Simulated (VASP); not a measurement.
# CaPb (P4/mmm) in VASP: a series of runs

CaPb is run at these levels: PBEsol; tasks: single point.

Everything below comes from runs of VASP 6.6.1. Logs are shortened: lines on timing, memory, paths and dates and some standing lists are left out, and cuts for length are marked.

## (1) The cell of the first run

The structure is tetragonal, space group P4/mmm (No. 123). The conventional cell has a = 3.542 Å, b = 3.542 Å, c = 4.369 Å, α = 90.00°, β = 90.00°, γ = 90.00°. Ca (site symmetry 4/mmm) has 8 Pb at 3.32 Å and 6 Ca at 3.54 to 4.37 Å within 4.4 Å. Pb (site symmetry 4/mmm) has 8 Ca at 3.32 Å and 6 Pb at 3.54 to 4.37 Å within 4.4 Å.

## (2) Single point, PBEsol (27.41 Å³/atom)

Input file INCAR:

```
SYSTEM = CaPb
  PREC = Accurate
  ENCUT = 520
  EDIFF = 1E-6
  ISMEAR = 0
  SIGMA = 0.15
  LREAL = .False.
  LASPH = .True.
  NELM = 100
  ALGO = Fast
  ISIF = 2
  LWAVE = .False.
  LCHARG = .True.
  GGA = PS
  LELF = .True.
  LVHAR = .True.
  NBANDS = 19
```

Input file KPOINTS:

```
Automatic mesh
0
Gamma
  14 14 12
  0 0 0
```

Input file POSCAR:

```
CaPb
1.0
    3.5423292473      0.0000000000      0.0000000000
    0.0000000000      3.5423292473      0.0000000000
    0.0000000000      0.0000000000      4.3691088936
Ca Pb
1 1
Direct
    0.0000000000      0.0000000000      0.0000000000
    0.5000000000      0.5000000000      0.5000000000
```

Potentials or basis: VASP PAW PBE potentials, release 64 (Ca_sv, Pb_d).

Started as:

```bash
$ cat potpaw_PBE.64/Ca_sv/POTCAR potpaw_PBE.64/Pb_d/POTCAR > POTCAR
$ mpirun -np 1 vasp_std > vasp.out
```

OUTCAR:

```text
SYSTEM = CaPb
   PREC = Accurate
   ENCUT = 520
   EDIFF = 1E-6
   ISMEAR = 0
   LREAL = .False.
   LASPH = .True.
   NELM = 100
   ISIF = 2
   GGA = PS

 ion  position               nearest neighbor table
   1  0.000  0.000  0.000-   2 3.32   2 3.32   2 3.32   2 3.32   2 3.32   2 3.32   2 3.32   2 3.32

   2  0.500  0.500  0.500-   1 3.32   1 3.32   1 3.32   1 3.32   1 3.32   1 3.32   1 3.32   1 3.32

  LATTYP: Found a simple tetragonal cell.
 ALAT       =     3.5423292473
 C/A-ratio  =     1.2334000000

  Lattice vectors:

 A1 = (   3.5423292473,   0.0000000000,   0.0000000000)
 A2 = (   0.0000000000,   3.5423292473,   0.0000000000)
 A3 = (   0.0000000000,   0.0000000000,   4.3691088936)

Analysis of symmetry for initial positions (statically):
=====================================================================
 Subroutine PRICEL returns:
 Original cell was already a primitive cell.

 Routine SETGRP: Setting up the symmetry group for a
 simple tetragonal supercell.

 Subroutine GETGRP returns: Found 16 space group operations
 (whereof 16 operations were pure point group operations)
 out of a pool of 16 trial point group operations.

The static configuration has the point symmetry D_4h.

Analysis of symmetry for dynamics (positions and initial velocities):
=====================================================================
 Subroutine PRICEL returns:
 Original cell was already a primitive cell.

 Routine SETGRP: Setting up the symmetry group for a
 simple tetragonal supercell.

 Subroutine GETGRP returns: Found 16 space group operations
 (whereof 16 operations were pure point group operations)
 out of a pool of 16 trial point group operations.

The dynamic configuration has the point symmetry D_4h.

 Subroutine INISYM returns: Found 16 space group operations
 (whereof 16 operations are pure point group operations),
 and found     1 'primitive' translations

----------------------------------------------------------------------------------------

                                     Primitive cell

  volume of cell :      54.8240

  direct lattice vectors                    reciprocal lattice vectors
     3.542329247  0.000000000  0.000000000     0.282300128  0.000000000  0.000000000
     0.000000000  3.542329247  0.000000000     0.000000000  0.282300128  0.000000000
     0.000000000  0.000000000  4.369108894     0.000000000  0.000000000  0.228879624

  length of vectors
     3.542329247  3.542329247  4.369108894     0.282300128  0.282300128  0.228879624

  position of ions in fractional coordinates (direct lattice)
     0.000000000  0.000000000  0.000000000
     0.500000000  0.500000000  0.500000000

  ion indices of the primitive-cell ions
   primitive index   ion index
                 1           1
                 2           2

----------------------------------------------------------------------------------------

 KPOINTS: Automatic mesh

Automatic generation of k-mesh.
 Grid dimensions read from file:
 generate k-points for:   14   14   12

 Generating k-lattice:

  Cartesian coordinates                     Fractional coordinates (reciprocal lattice)
     0.020164295  0.000000000  0.000000000     0.071428571  0.000000000  0.000000000
     0.000000000  0.020164295  0.000000000     0.000000000  0.071428571  0.000000000
     0.000000000  0.000000000  0.019073302     0.000000000  0.000000000  0.083333333

  Length of vectors
     0.020164295  0.020164295  0.019073302

  Shift w.r.t. Gamma in fractional coordinates (k-lattice)
     0.000000000  0.000000000  0.000000000

 Subroutine IBZKPT returns following result:
 ===========================================

 Found    252 irreducible k-points:

 Following reciprocal coordinates:
            Coordinates               Weight
  0.000000  0.000000  0.000000      1.000000
  0.071429  0.000000  0.000000      4.000000
  0.142857  0.000000  0.000000      4.000000
  0.214286  0.000000  0.000000      4.000000
  0.285714  0.000000  0.000000      4.000000
  0.357143  0.000000  0.000000      4.000000
[... 16 lines left out ...]
  0.285714  0.214286  0.000000      8.000000
  0.357143  0.214286  0.000000      8.000000
 [... further k-points ...]
   k-points           NKPTS =    252   k-points in BZ     NKDIM =    252   number of bands    NBANDS=     19
   number of dos      NEDOS =    301   number of ions     NIONS =      2
   total plane-waves  NPLWV =  25088
   dimension x,y,z NGX =    28 NGY =   28 NGZ =   32
   dimension x,y,z NGXF=    56 NGYF=   56 NGZF=   64
   ions per type =               1   1
   NGX,Y,Z   is equivalent  to a cutoff of  13.14, 13.14, 12.18 a.u.
   NGXF,Y,Z  is equivalent  to a cutoff of  26.28, 26.28, 24.35 a.u.
 SYSTEM =  CaPb
   PREC   = accura    normal or accurate (medium, high low for compatibility)
   ISTART =      0    job   : 0-new  1-cont  2-samecut
   ICHARG =      2    charge: 1-file 2-atom 10-const
   ISPIN  =      1    spin polarized calculation?
   LNONCOLLINEAR =      F non collinear calculations
   LSORBIT =      F    spin-orbit coupling
   LASPH  =      T    aspherical Exc in radial PAW
   ENCUT  =  520.0 eV  38.22 Ry    6.18 a.u.   6.59  6.59  8.12*2*pi/ulx,y,z
   NELM   =    100;   NELMIN=  2; NELMDL= -5     # of ELM steps
   EDIFF  = 0.1E-05   stopping-criterion for ELM
   LREAL  =      F    real-space projection
   EDIFFG = 0.1E-04   stopping-criterion for IOM
   NSW    =      0    number of steps for IOM
   IBRION =     -1    ionic relax: 0-MD 1-quasi-New 2-CG
   NFREE  =      0    steps in history (QN), initial steepest desc. (CG)
   ISIF   =      2    stress and relaxation
   ISYM   =      2    0-nonsym 1-usesym 2-fastsym
   POTIM  = 0.5000    time-step for ionic-motion
   TEBEG  =    0.0;   TEEND  =   0.0 temperature during run
   PSTRESS=    0.0 pullay stress
   NELECT =      24.0000    total number of electrons
   NUPDOWN=      -1.0000    fix difference up-down
   EMIN   =  10.00;   EMAX   =-10.00  energy-range for DOS
   EFERMI =   0.00;   METHOD = LEGACY
   ISMEAR =     0;   SIGMA  =   0.15  broadening in eV -4-tet -1-fermi 0-gaus
   EFERMI_NEDOS =   21; number of points for ismear=-14 and -15
   IALGO  =     68    algorithm
   IMIX   =      4    mixing-type and parameters
     AMIX     =   0.40;   BMIX     =  1.00
     AMIX_MAG =   1.60;   BMIX_MAG =  1.00
  volume/ion in A,a.u.               =      27.41       184.99
  Fermi-wavevector in a.u.,A,eV,Ry     =   1.243049  2.349022 21.023334  1.545171
  Thomas-Fermi vector in A             =   2.377377
   LORBIT       =      0    0 simple, 1 ext, 2 COOP (PROOUT), +10 PAW based schemes
   GGA     = PS    functional components
   LHFCALC =     F    Hartree Fock is set to
   AEXX    =    0.0000 exact exchange contribution
   IVDW    =     0    specifies the selected vdW correction
   LEPSILON=     F    determine dielectric tensor
   LRPA    =     F    only Hartree local field effects (RPA)
 non-spin polarized calculation
 RMM-DIIS sequential band-by-band and
 Gauss-broadening in eV      SIGMA  =   0.15
  energy-cutoff  :      520.00
  volume of cell :       54.82
 maximum number of plane-waves:      1505
 NGX is ok and might be reduce to    28
   NGX = 13   NGY = 13   NGZ = 17

 number of electron      24.0000000 magnetization

 Free energy of the ion-electron system (eV)
  ---------------------------------------------------
  ext. energy  EPLUGINS =         0.00000000
  ---------------------------------------------------
  free energy    TOTEN  =        -7.25117471 eV

  energy without entropy =       -7.24120799  energy(sigma->0) =       -7.24619135

 E-fermi :   5.8205     XC(G=0): -10.0456

 val. band max:        5.8102661231   @ k =   0.2143   0.1429   0.5000
 cond. band min:       5.8338489588   @ k =   0.2857   0.2143   0.0000
 fundamental gap:      0.0235828356
 Fermi energy:         5.8204958337

 k-point     1 :       0.0000    0.0000    0.0000
  band No.  band energies     occupation
      1     -35.1936      2.00000
      2     -16.2892      2.00000
      3     -16.2302      2.00000
      4     -16.2302      2.00000
      5     -10.7987      2.00000
      6     -10.6432      2.00000
[... 11 lines left out ...]
     18      10.1467      0.00000
     19      10.5455      0.00000

 k-point     2 :       0.0714    0.0000    0.0000
  band No.  band energies     occupation
      1     -35.1927      2.00000
      2     -16.2883      2.00000
      3     -16.2419      2.00000
      4     -16.2294      2.00000
      5     -10.7903      2.00000
      6     -10.6389      2.00000
[... 11 lines left out ...]
     18      10.6440      0.00000
     19      10.7796      0.00000

 k-point     3 :       0.1429    0.0000    0.0000
  band No.  band energies     occupation
      1     -35.1901      2.00000
      2     -16.2857      2.00000
      3     -16.2746      2.00000
      4     -16.2269      2.00000
      5     -10.7685      2.00000
      6     -10.6249      2.00000
[... 11 lines left out ...]
     18      10.9150      0.00000
     19      11.4406      0.00000

 k-point     4 :       0.2143    0.0000    0.0000
  band No.  band energies     occupation
      1     -35.1864      2.00000
      2     -16.3214      2.00000
      3     -16.2819      2.00000
      4     -16.2234      2.00000
      5     -10.7429      2.00000
      6     -10.5989      2.00000
[... 11 lines left out ...]
     18      11.3217      0.00000
     19      11.8001      0.00000

 k-point     5 :       0.2857    0.0000    0.0000
  band No.  band energies     occupation
      1     -35.1823      2.00000
      2     -16.3728      2.00000
      3     -16.2778      2.00000
      4     -16.2194      2.00000
      5     -10.7222      2.00000
      6     -10.6030      2.00000
[... 11 lines left out ...]
     18      11.8349      0.00000
     19      11.9129      0.00000
[... 334 lines left out ...]
      2     -16.4534      2.00000
      3     -16.2643      2.00000
      4     -16.2523      2.00000
      5     -10.6536      2.00000
      6     -10.6488      2.00000
[... 11 lines left out ...]
     18      12.1578      0.00000
     19      12.3114      0.00000

 k-point    22 :       0.2143    0.2143    0.0000
  band No.  band energies     occupation
      1     -35.1794      2.00000
      2     -16.3168      2.00000
      3     -16.3050      2.00000
      4     -16.2725      2.00000
      5     -10.6596      2.00000
      6     -10.6193      2.00000
[... 11 lines left out ...]
     18      11.1665      0.00000
     19      12.9549      0.00000

 k-point    23 :       0.2857    0.2143    0.0000
  band No.  band energies     occupation
      1     -35.1754      2.00000
      2     -16.3609      2.00000
      3     -16.3042      2.00000
      4     -16.2671      2.00000
      5     -10.6386      2.00000
      6     -10.6272      2.00000
[... 11 lines left out ...]
     18      11.4055      0.00000
     19      12.8448      0.00000

 k-point    24 :       0.3571    0.2143    0.0000
  band No.  band energies     occupation
      1     -35.1718      2.00000
      2     -16.4045      2.00000
      3     -16.2992      2.00000
      4     -16.2623      2.00000
      5     -10.6557      2.00000
      6     -10.6218      2.00000
[... 11 lines left out ...]
     18      11.5802      0.00000
     19      12.5450      0.00000

 [... further k-points ...]

------------------------ aborting loop because EDIFF is reached ----------------------------------------

  FORCE on cell =-STRESS in cart. coord.  units (eV):
  Direction    XX          YY          ZZ          XY          YZ          ZX
  --------------------------------------------------------------------------------------
  -------------------------------------------------------------------------------------
  Total        0.5118464      0.5118464      1.0631527      0.0000000      0.0000000      0.0000000
  in kB       14.9582067     14.9582067     31.0695902      0.0000000      0.0000000      0.0000000
  external PRESSURE =      20.3286679 kB  Pullay stress =       0.0000000 kB

 VOLUME and BASIS-vectors are now :
 -----------------------------------------------------------------------------
  energy-cutoff  :      520.00
  volume of cell :       54.82
      direct lattice vectors                 reciprocal lattice vectors
     3.542329247  0.000000000  0.000000000     0.282300128  0.000000000  0.000000000
     0.000000000  3.542329247  0.000000000     0.000000000  0.282300128  0.000000000
     0.000000000  0.000000000  4.369108894     0.000000000  0.000000000  0.228879624

 POSITION                                       TOTAL-FORCE (eV/Angst)
 -----------------------------------------------------------------------------------
      0.00000      0.00000      0.00000         0.000000      0.000000      0.000000
      1.77116      1.77116      2.18455         0.000000      0.000000      0.000000
 -----------------------------------------------------------------------------------
    total drift:                                0.000000      0.000000      0.000000

  FREE ENERGIE OF THE ION-ELECTRON SYSTEM (eV)
  ---------------------------------------------------
  free  energy   TOTEN  =        -7.2511747126 eV

  energy  without entropy=       -7.2412079863  energy(sigma->0) =       -7.24619135
```

Run time: 3.1 min. Hardware: 1 thread of Intel Xeon Platinum 8488C (Sapphire Rapids), shared host; peak memory 0.37 GiB.

Results:

* Free energy: -7.2512 eV
* Pressure: 2.0 GPa
* Band gap on the k mesh: zero (bands 12 and 13 overlap by 3.25 eV)

Caveat: the PAW data sets were made with another functional, which shifts forces and pressure a little; spin-orbit coupling is left out, which moves the levels of the heavy elements.

## (3) Single point, PBEsol (27.41 Å³/atom)

Input file INCAR:

```
SYSTEM = CaPb
  PREC = Accurate
  ENCUT = 520
  EDIFF = 1E-6
  ISMEAR = 0
  SIGMA = 0.15
  LREAL = .False.
  LASPH = .True.
  NELM = 80
  ALGO = Fast
  ISIF = 2
  LWAVE = .False.
  LCHARG = .False.
  GGA = PS
  NBANDS = 19
```

KPOINTS is that of step 2.

Input file POSCAR:

```
CaPb
1.0
    3.4797750318      0.0000000000      0.0000000000
    0.0000000000      3.4797750318      0.0000000000
    0.0000000000      0.0000000000      4.5276034644
Ca Pb
1 1
Direct
    0.0000000000      0.0000000000      0.0000000000
    0.5000000000      0.5000000000      0.5000000000
```

Potentials or basis: VASP PAW PBE potentials, release 64 (Ca_sv, Pb_d).

Started as:

```bash
$ cat potpaw_PBE.64/Ca_sv/POTCAR potpaw_PBE.64/Pb_d/POTCAR > POTCAR
$ mpirun -np 1 vasp_std > vasp.out
```

Wall time 3.5 min (1 thread of Intel Xeon Platinum 8488C (Sapphire Rapids), shared host); peak memory 0.38 GiB.

It converged, with:

```yaml
Free_energy: -7.2588 eV
Pressure: 1.8 GPa
Band_gap_on_the_k_mesh: zero (bands 12 and 13 overlap by 3.12 eV)
```

Stress tensor (GPa, compression positive):
```
2.02 0.00 0.00
0.00 2.02 0.00
0.00 0.00 1.33
```

Levels at points of the mesh, in eV from the Fermi level:
| k point | band 8 | band 9 | band 10 | band 11 | band 12 | band 13 | band 14 | band 15 | band 16 | band 17 |
| --- | --- | --- | --- | --- | --- | --- | --- | --- | --- | --- |
| (0.00, 0.00, 0.00) | -16.41 | -16.40 | -10.25 | -0.62 | 0.00 | 1.19 | 3.66 | 3.66 | 4.04 | 4.04 |
| (0.50, 0.00, 0.00) | -16.40 | -16.33 | -8.27 | -4.07 | -0.72 | 1.42 | 2.54 | 3.92 | 4.16 | 5.54 |
| (0.50, 0.50, 0.00) | -16.35 | -16.26 | -6.86 | -1.82 | -1.82 | 1.26 | 2.17 | 2.22 | 2.22 | 2.76 |
| (0.00, 0.00, 0.50) | -16.41 | -16.40 | -9.58 | -4.35 | 1.25 | 2.15 | 2.15 | 2.89 | 4.73 | 7.23 |
| (0.50, 0.00, 0.50) | -16.41 | -16.32 | -8.19 | -2.98 | -1.83 | 0.29 | 3.38 | 3.71 | 3.91 | 3.96 |
| (0.50, 0.50, 0.50) | -16.32 | -16.26 | -6.29 | -2.27 | -2.27 | -1.80 | 3.50 | 3.72 | 3.72 | 3.92 |

Caveat: the PAW data sets were made with another functional, which shifts forces and pressure a little; spin-orbit coupling is left out, which moves the levels of the heavy elements.

## (4) Single point, PBEsol (27.41 Å³/atom)

Input file INCAR:

```
SYSTEM = CaPb
  PREC = Accurate
  ENCUT = 520
  EDIFF = 1E-6
  ISMEAR = 0
  SIGMA = 0.15
  LREAL = .FALSE.
  LASPH = .TRUE.
  NELM = 80
  ALGO = Fast
  ISIF = 2
  LWAVE = .FALSE.
  LCHARG = .TRUE.
  GGA = PS
  LELF = .TRUE.
  LVHAR = .TRUE.
  NBANDS = 19
```

Input file KPOINTS:

```
Automatic mesh
0
G
  14 14 12
  0 0 0
```

Input file POSCAR:

```
CaPb
1.0
    3.4182900281      0.0000000000      0.0000000000
    0.0000000000      3.4182900281      0.0000000000
    0.0000000000      0.0000000000      4.6919448926
Ca Pb
1 1
Direct
    0.0000000000      0.0000000000      0.0000000000
    0.5000000000      0.5000000000      0.5000000000
```

Started as:

```bash
$ cat potpaw_PBE.64/Ca_sv/POTCAR potpaw_PBE.64/Pb_d/POTCAR > POTCAR
$ mpirun -np 1 vasp_std > vasp.out
```

Wall time 3.7 min (1 thread of Intel Xeon Platinum 8488C (Sapphire Rapids), shared host); peak memory 0.38 GiB.

The run converged. Its results:

```
Free energy            : -7.2312 eV
Pressure               : 1.6 GPa
Band gap on the k mesh : zero (bands 12 and 13 overlap by 2.98 eV)
```

Stress tensor (GPa, compression positive):
```
 2.93  0.00  0.00
 0.00  2.93  0.00
 0.00  0.00 -0.93
```

Levels at points of the mesh, in eV from the Fermi level:
```csv
k point,band 8,band 9,band 10,band 11,band 12,band 13,band 14,band 15,band 16,band 17
"(0.00, 0.00, 0.00)",-16.48,-16.46,-10.41,-1.13,-0.43,1.07,3.95,3.95,3.96,3.96
"(0.50, 0.00, 0.00)",-16.47,-16.40,-8.29,-4.16,-1.06,1.24,2.67,3.46,4.11,5.43
"(0.50, 0.50, 0.00)",-16.42,-16.31,-6.70,-1.83,-1.83,1.30,1.69,1.97,1.97,2.53
"(0.00, 0.00, 0.50)",-16.48,-16.46,-9.83,-4.51,1.09,2.32,2.32,2.38,4.73,7.15
"(0.50, 0.00, 0.50)",-16.48,-16.39,-8.26,-3.19,-1.86,0.13,3.31,3.35,3.60,3.99
"(0.50, 0.50, 0.50)",-16.40,-16.31,-6.21,-2.31,-2.31,-1.82,3.47,3.60,3.71,3.71
```

Caveat: the PAW data sets were made with another functional, which shifts forces and pressure a little; spin-orbit coupling is left out, which moves the levels of the heavy elements.

## (5) The runs side by side

| cell | gap on the mesh (eV) | pressure (GPa) |
| --- | --- | --- |
| a = 3.542, b = 3.542, c = 4.369 Å, 2 atoms | none | 2.0 |
| a = 3.480, b = 3.480, c = 4.528 Å, 2 atoms | none | 1.8 |
| a = 3.418, b = 3.418, c = 4.692 Å, 2 atoms | none | 1.6 |

Alike in all rows: task single point; level PBEsol; potentials or basis VASP PAW PBE potentials, release 64 (Ca_sv, Pb_d); no spin polarisation; k mesh 14 × 14 × 12; cutoff (eV) 520; smearing gaussian 0.15 eV.

Caveats: the PAW data sets were made with another functional, which shifts forces and pressure a little; spin-orbit coupling is left out, which moves the levels of the heavy elements.

Absolute energies hang on the potentials; compare differences alone.

The gap in the log of VASP goes by the Fermi energy; the results here count the filled bands.